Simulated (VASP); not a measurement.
# ZrOs (Cmmm) in VASP: single point with PBEsol

Aim: the single point of ZrOs with PBEsol.

Program: VASP 6.6.1. These are calculated values, not measurements. Logs are shortened: lines on timing, memory, paths and dates and some standing lists are left out, and cuts for length are marked.

## (1) The cell of the first run

It takes space group Cmmm (No. 65, orthorhombic). Conventional cell: a = 4.528 Å, b = 4.701 Å, c = 3.263 Å, α = 90.00°, β = 90.00°, γ = 90.00°. Zr (site symmetry mmm) has 8 Os at 2.79 to 2.86 Å and 6 Zr at 3.26 Å within 3.7 Å. Os (site symmetry mmm) has 8 Zr at 2.79 to 2.86 Å and 6 Os at 3.26 Å within 3.7 Å.

## (2) Single point, PBEsol (strain +0.0375 x Voigt [0, 0, 0, 0, 0, 1])

Input file INCAR:

```
SYSTEM = ZrOs
  ALGO = Fast
  EDIFF = 1E-6
  ENCUT = 520
  GGA = PS
  ISIF = 2
  ISMEAR = 0
  LASPH = .TRUE.
  LCHARG = .TRUE.
  LELF = .TRUE.
  LREAL = .FALSE.
  LVHAR = .TRUE.
  LWAVE = .FALSE.
  NBANDS = 17
  NELM = 80
  PREC = Accurate
  SIGMA = 0.15
```

Input file KPOINTS:

```
k-points
0
G
  14 14 14
  0 0 0
```

Input file POSCAR:

```
ZrOs
1.0
    3.2630000000      0.0611812500      0.0000000000
    0.0611812500      3.2630000000      0.0000000000
    0.0000000000      0.0000000000      3.2630000000
Zr Os
1 1
Direct
    0.5000000000      0.5000000000      0.5000000000
    0.0000000000      0.0000000000      0.0000000000
```

Potentials or basis: VASP PAW PBE potentials, release 64 (Zr_sv, Os).

The run is started by

```sh
$ cat potpaw_PBE.64/Zr_sv/POTCAR potpaw_PBE.64/Os/POTCAR > POTCAR
$ mpirun -np 1 vasp_std > vasp.out
```

OUTCAR:

```text
SYSTEM = ZrOs
   EDIFF = 1E-6
   ENCUT = 520
   GGA = PS
   ISIF = 2
   ISMEAR = 0
   LASPH = .TRUE.
   LREAL = .FALSE.
   NELM = 80
   PREC = Accurate

 ion  position               nearest neighbor table
   1  0.500  0.500  0.500-   2 2.79   2 2.79   2 2.79   2 2.79   2 2.86   2 2.86   2 2.86   2 2.86

   2  0.000  0.000  0.000-   1 2.79   1 2.79   1 2.79   1 2.79   1 2.86   1 2.86   1 2.86   1 2.86

  LATTYP: Found a base centered orthorhombic cell.
 ALAT       =     4.5280555005
 B/A-ratio  =     1.0382165605
 C/A-ratio  =     0.7206183757

  Lattice vectors:

 A1 = (  -0.0611812500,  -3.2630000000,   0.0000000000)
 A2 = (   3.2630000000,   0.0611812500,   0.0000000000)
 A3 = (   0.0000000000,   0.0000000000,   3.2630000000)

Analysis of symmetry for initial positions (statically):
=====================================================================
 Subroutine PRICEL returns:
 Original cell was already a primitive cell.

 Routine SETGRP: Setting up the symmetry group for a
 base centered orthorhombic supercell.

 Subroutine GETGRP returns: Found  8 space group operations
 (whereof  8 operations were pure point group operations)
 out of a pool of  8 trial point group operations.

The static configuration has the point symmetry D_2h.

Analysis of symmetry for dynamics (positions and initial velocities):
=====================================================================
 Subroutine PRICEL returns:
 Original cell was already a primitive cell.

 Routine SETGRP: Setting up the symmetry group for a
 base centered orthorhombic supercell.

 Subroutine GETGRP returns: Found  8 space group operations
 (whereof  8 operations were pure point group operations)
 out of a pool of  8 trial point group operations.

The dynamic configuration has the point symmetry D_2h.

 Subroutine INISYM returns: Found  8 space group operations
 (whereof  8 operations are pure point group operations),
 and found     1 'primitive' translations

----------------------------------------------------------------------------------------

                                     Primitive cell

  volume of cell :      34.7295

  direct lattice vectors                    reciprocal lattice vectors
     3.263000000  0.061181250  0.000000000     0.306574222 -0.005748267  0.000000000
     0.061181250  3.263000000  0.000000000    -0.005748267  0.306574222  0.000000000
     0.000000000  0.000000000  3.263000000     0.000000000  0.000000000  0.306466442

  length of vectors
     3.263573524  3.263573524  3.263000000     0.306628107  0.306628107  0.306466442

  position of ions in fractional coordinates (direct lattice)
     0.500000000  0.500000000  0.500000000
     0.000000000  0.000000000  0.000000000

  ion indices of the primitive-cell ions
   primitive index   ion index
                 1           1
                 2           2

----------------------------------------------------------------------------------------

 KPOINTS: k-points

Automatic generation of k-mesh.
 Grid dimensions read from file:
 generate k-points for:   14   14   14

 Generating k-lattice:

  Cartesian coordinates                     Fractional coordinates (reciprocal lattice)
     0.021898159 -0.000410590  0.000000000     0.071428571  0.000000000  0.000000000
    -0.000410590  0.021898159  0.000000000     0.000000000  0.071428571  0.000000000
     0.000000000  0.000000000  0.021890460     0.000000000  0.000000000  0.071428571

  Length of vectors
     0.021902008  0.021902008  0.021890460

  Shift w.r.t. Gamma in fractional coordinates (k-lattice)
     0.000000000  0.000000000  0.000000000

 Subroutine IBZKPT returns following result:
 ===========================================

 Found    456 irreducible k-points:

 Following reciprocal coordinates:
            Coordinates               Weight
  0.000000  0.000000  0.000000      1.000000
  0.071429  0.000000  0.000000      4.000000
  0.142857  0.000000  0.000000      4.000000
  0.214286  0.000000  0.000000      4.000000
  0.285714  0.000000  0.000000      4.000000
  0.357143  0.000000  0.000000      4.000000
[... 16 lines left out ...]
  0.214286  0.142857  0.000000      4.000000
  0.285714  0.142857  0.000000      4.000000
 [... further k-points ...]
   k-points           NKPTS =    456   k-points in BZ     NKDIM =    456   number of bands    NBANDS=     17
   number of dos      NEDOS =    301   number of ions     NIONS =      2
   total plane-waves  NPLWV =  13824
   dimension x,y,z NGX =    24 NGY =   24 NGZ =   24
   dimension x,y,z NGXF=    48 NGYF=   48 NGZF=   48
   ions per type =               1   1
   NGX,Y,Z   is equivalent  to a cutoff of  12.23, 12.23, 12.23 a.u.
   NGXF,Y,Z  is equivalent  to a cutoff of  24.45, 24.45, 24.46 a.u.
 SYSTEM =  ZrOs
   PREC   = accura    normal or accurate (medium, high low for compatibility)
   ISTART =      0    job   : 0-new  1-cont  2-samecut
   ICHARG =      2    charge: 1-file 2-atom 10-const
   ISPIN  =      1    spin polarized calculation?
   LNONCOLLINEAR =      F non collinear calculations
   LSORBIT =      F    spin-orbit coupling
   LASPH  =      T    aspherical Exc in radial PAW
   ENCUT  =  520.0 eV  38.22 Ry    6.18 a.u.   6.07  6.07  6.07*2*pi/ulx,y,z
   NELM   =     80;   NELMIN=  2; NELMDL= -5     # of ELM steps
   EDIFF  = 0.1E-05   stopping-criterion for ELM
   LREAL  =      F    real-space projection
   EDIFFG = 0.1E-04   stopping-criterion for IOM
   NSW    =      0    number of steps for IOM
   IBRION =     -1    ionic relax: 0-MD 1-quasi-New 2-CG
   NFREE  =      0    steps in history (QN), initial steepest desc. (CG)
   ISIF   =      2    stress and relaxation
   ISYM   =      2    0-nonsym 1-usesym 2-fastsym
   POTIM  = 0.5000    time-step for ionic-motion
   TEBEG  =    0.0;   TEEND  =   0.0 temperature during run
   PSTRESS=    0.0 pullay stress
   NELECT =      20.0000    total number of electrons
   NUPDOWN=      -1.0000    fix difference up-down
   EMIN   =  10.00;   EMAX   =-10.00  energy-range for DOS
   EFERMI =   0.00;   METHOD = LEGACY
   ISMEAR =     0;   SIGMA  =   0.15  broadening in eV -4-tet -1-fermi 0-gaus
   EFERMI_NEDOS =   21; number of points for ismear=-14 and -15
   IALGO  =     68    algorithm
   IMIX   =      4    mixing-type and parameters
     AMIX     =   0.40;   BMIX     =  1.00
     AMIX_MAG =   1.60;   BMIX_MAG =  1.00
  volume/ion in A,a.u.               =      17.36       117.18
  Fermi-wavevector in a.u.,A,eV,Ry     =   1.362026  2.573855 25.240361  1.855114
  Thomas-Fermi vector in A             =   2.488551
   LORBIT       =      0    0 simple, 1 ext, 2 COOP (PROOUT), +10 PAW based schemes
   GGA     = PS    functional components
   LHFCALC =     F    Hartree Fock is set to
   AEXX    =    0.0000 exact exchange contribution
   IVDW    =     0    specifies the selected vdW correction
   LEPSILON=     F    determine dielectric tensor
   LRPA    =     F    only Hartree local field effects (RPA)
 non-spin polarized calculation
 RMM-DIIS sequential band-by-band and
 Gauss-broadening in eV      SIGMA  =   0.15
  energy-cutoff  :      520.00
  volume of cell :       34.73
 maximum number of plane-waves:       957
   NGX = 13   NGY = 13   NGZ = 13

 number of electron      20.0000000 magnetization

 Free energy of the ion-electron system (eV)
  ---------------------------------------------------
  ext. energy  EPLUGINS =         0.00000000
  ---------------------------------------------------
  free energy    TOTEN  =       -22.40410364 eV

  energy without entropy =      -22.40052624  energy(sigma->0) =      -22.40231494

 E-fermi :   9.6598     XC(G=0): -12.7646

 val. band max:        9.6574096317   @ k =   0.1429   0.0000   0.5000
 cond. band min:       9.6599786269   @ k =   0.3571   0.0714   0.0000
 fundamental gap:      0.0025689952
 Fermi energy:         9.6597758083

 k-point     1 :       0.0000    0.0000    0.0000
  band No.  band energies     occupation
      1     -38.9547      2.00000
      2     -16.8563      2.00000
      3     -16.8432      2.00000
      4     -16.8297      2.00000
      5       1.6934      2.00000
      6       4.4818      2.00000
[... 9 lines left out ...]
     16      17.5816      0.00000
     17      18.2344      0.00000

 k-point     2 :       0.0714    0.0000    0.0000
  band No.  band energies     occupation
      1     -38.9524      2.00000
      2     -16.8756      2.00000
      3     -16.8423      2.00000
      4     -16.8369      2.00000
      5       1.8061      2.00000
      6       4.5371      2.00000
[... 9 lines left out ...]
     16      17.4080      0.00000
     17      18.3763      0.00000

 k-point     3 :       0.1429    0.0000    0.0000
  band No.  band energies     occupation
      1     -38.9459      2.00000
      2     -16.9477      2.00000
      3     -16.8397      2.00000
      4     -16.8379      2.00000
      5       2.1353      2.00000
      6       4.6932      2.00000
[... 9 lines left out ...]
     16      16.5736      0.00000
     17      19.6233      0.00000

 k-point     4 :       0.2143    0.0000    0.0000
  band No.  band energies     occupation
      1     -38.9365      2.00000
      2     -17.0546      2.00000
      3     -16.8359      2.00000
      4     -16.8350      2.00000
      5       2.6547      2.00000
      6       4.9453      2.00000
[... 9 lines left out ...]
     16      15.6298      0.00000
     17      21.0926      0.00000

 k-point     5 :       0.2857    0.0000    0.0000
  band No.  band energies     occupation
      1     -38.9261      2.00000
      2     -17.1715      2.00000
      3     -16.8316      2.00000
      4     -16.8312      2.00000
      5       3.3184      2.00000
      6       5.2792      2.00000
[... 9 lines left out ...]
     16      15.0151      0.00000
     17      22.7086      0.00000

 k-point     6 :       0.3571    0.0000    0.0000
  band No.  band energies     occupation
      1     -38.9167      2.00000
      2     -17.2748      2.00000
      3     -16.8278      2.00000
      4     -16.8276      2.00000
      5       4.0511      2.00000
      6       5.6629      2.00000
[... 9 lines left out ...]
     16      14.9719      0.00000
     17      24.5549      0.00000

 k-point     7 :       0.4286    0.0000    0.0000
  band No.  band energies     occupation
      1     -38.9101      2.00000
      2     -17.3452      2.00000
      3     -16.8252      2.00000
      4     -16.8251      2.00000
      5       4.7135      2.00000
      6       6.0193      2.00000
[... 9 lines left out ...]
     16      15.2271      0.00000
     17      23.5729      0.00000

 k-point     8 :       0.5000    0.0000    0.0000
  band No.  band energies     occupation
      1     -38.9078      2.00000
      2     -17.3702      2.00000
      3     -16.8242      2.00000
      4     -16.8242      2.00000
      5       5.0203      2.00000
      6       6.1494      2.00000
[... 9 lines left out ...]
     16      15.3735      0.00000
     17      23.1651      0.00000
[... 203 lines left out ...]
      1     -38.9341      2.00000
      2     -17.0557      2.00000
      3     -16.8604      2.00000
      4     -16.8352      2.00000
      5       2.7684      2.00000
      6       5.0339      2.00000
[... 9 lines left out ...]
     16      15.9312      0.00000
     17      20.4851      0.00000

 k-point    20 :      -0.1429    0.0714    0.0000
  band No.  band energies     occupation
      1     -38.9434      2.00000
      2     -16.9513      2.00000
      3     -16.8620      2.00000
      4     -16.8392      2.00000
      5       2.2560      2.00000
      6       4.7827      2.00000
[... 9 lines left out ...]
     16      16.8919      0.00000
     17      19.1358      0.00000

 k-point    21 :      -0.0714    0.0714    0.0000
  band No.  band energies     occupation
      1     -38.9499      2.00000
      2     -16.8880      2.00000
      3     -16.8522      2.00000
      4     -16.8417      2.00000
      5       1.9259      2.00000
      6       4.6155      2.00000
[... 9 lines left out ...]
     16      17.5543      0.00000
     17      18.2423      0.00000

 k-point    22 :       0.1429    0.1429    0.0000
  band No.  band energies     occupation
      1     -38.9380      2.00000
      2     -16.9388      2.00000
      3     -16.9329      2.00000
      4     -16.8332      2.00000
      5       2.4994      2.00000
      6       4.8766      2.00000
[... 9 lines left out ...]
     16      17.6433      0.00000
     17      19.4565      0.00000

 k-point    23 :       0.2143    0.1429    0.0000
  band No.  band energies     occupation
      1     -38.9292      2.00000
      2     -17.0395      2.00000
      3     -16.9268      2.00000
      4     -16.8276      2.00000
      5       2.9470      2.00000
      6       5.0751      2.00000
[... 9 lines left out ...]
     16      16.8832      0.00000
     17      20.0309      0.00000

 k-point    24 :       0.2857    0.1429    0.0000
  band No.  band energies     occupation
      1     -38.9193      2.00000
      2     -17.1523      2.00000
      3     -16.9184      2.00000
      4     -16.8217      2.00000
      5       3.5133      2.00000
      6       5.3228      2.00000
[... 9 lines left out ...]
     16      15.9319      0.00000
     17      21.2620      0.00000

 [... further k-points ...]

------------------------ aborting loop because EDIFF is reached ----------------------------------------

  FORCE on cell =-STRESS in cart. coord.  units (eV):
  Direction    XX          YY          ZZ          XY          YZ          ZX
  --------------------------------------------------------------------------------------
  -------------------------------------------------------------------------------------
  Total       -0.6357600     -0.6357600     -0.6066340     -0.7496840      0.0000000      0.0000000
  in kB      -29.3295421    -29.3295421    -27.9858685    -34.5852029      0.0000000      0.0000000
  external PRESSURE =     -28.8816509 kB  Pullay stress =       0.0000000 kB

 VOLUME and BASIS-vectors are now :
 -----------------------------------------------------------------------------
  energy-cutoff  :      520.00
  volume of cell :       34.73
      direct lattice vectors                 reciprocal lattice vectors
     3.263000000  0.061181250  0.000000000     0.306574222 -0.005748267  0.000000000
     0.061181250  3.263000000  0.000000000    -0.005748267  0.306574222  0.000000000
     0.000000000  0.000000000  3.263000000     0.000000000  0.000000000  0.306466442

 POSITION                                       TOTAL-FORCE (eV/Angst)
 -----------------------------------------------------------------------------------
      1.66209      1.66209      1.63150         0.000000      0.000000      0.000000
      0.00000      0.00000      0.00000        -0.000000      0.000000      0.000000
 -----------------------------------------------------------------------------------
    total drift:                                0.000000     -0.000000     -0.000000

  FREE ENERGIE OF THE ION-ELECTRON SYSTEM (eV)
  ---------------------------------------------------
  free  energy   TOTEN  =       -22.4041036419 eV

  energy  without entropy=      -22.4005262439  energy(sigma->0) =      -22.40231494
```

Run time: 6.7 min. Hardware: 1 thread of Oxide Virtual Turin-like, shared host; peak memory 0.35 GiB.

Results:

```
Free energy            : -22.4041 eV
Pressure               : -2.9 GPa
Band gap on the k mesh : zero (bands 10 and 11 overlap by 1.35 eV)
```

Stress tensor (GPa, compression positive):
```
-2.93 -3.46  0.00
-3.46 -2.93  0.00
 0.00  0.00 -2.80
```

Caveat: the cell differs from its parent crystal (strain +0.0375 x Voigt [0, 0, 0, 0, 0, 1]); the PAW data sets were made with another functional, which shifts forces and pressure a little; spin-orbit coupling is left out, which moves the levels of the heavy elements.
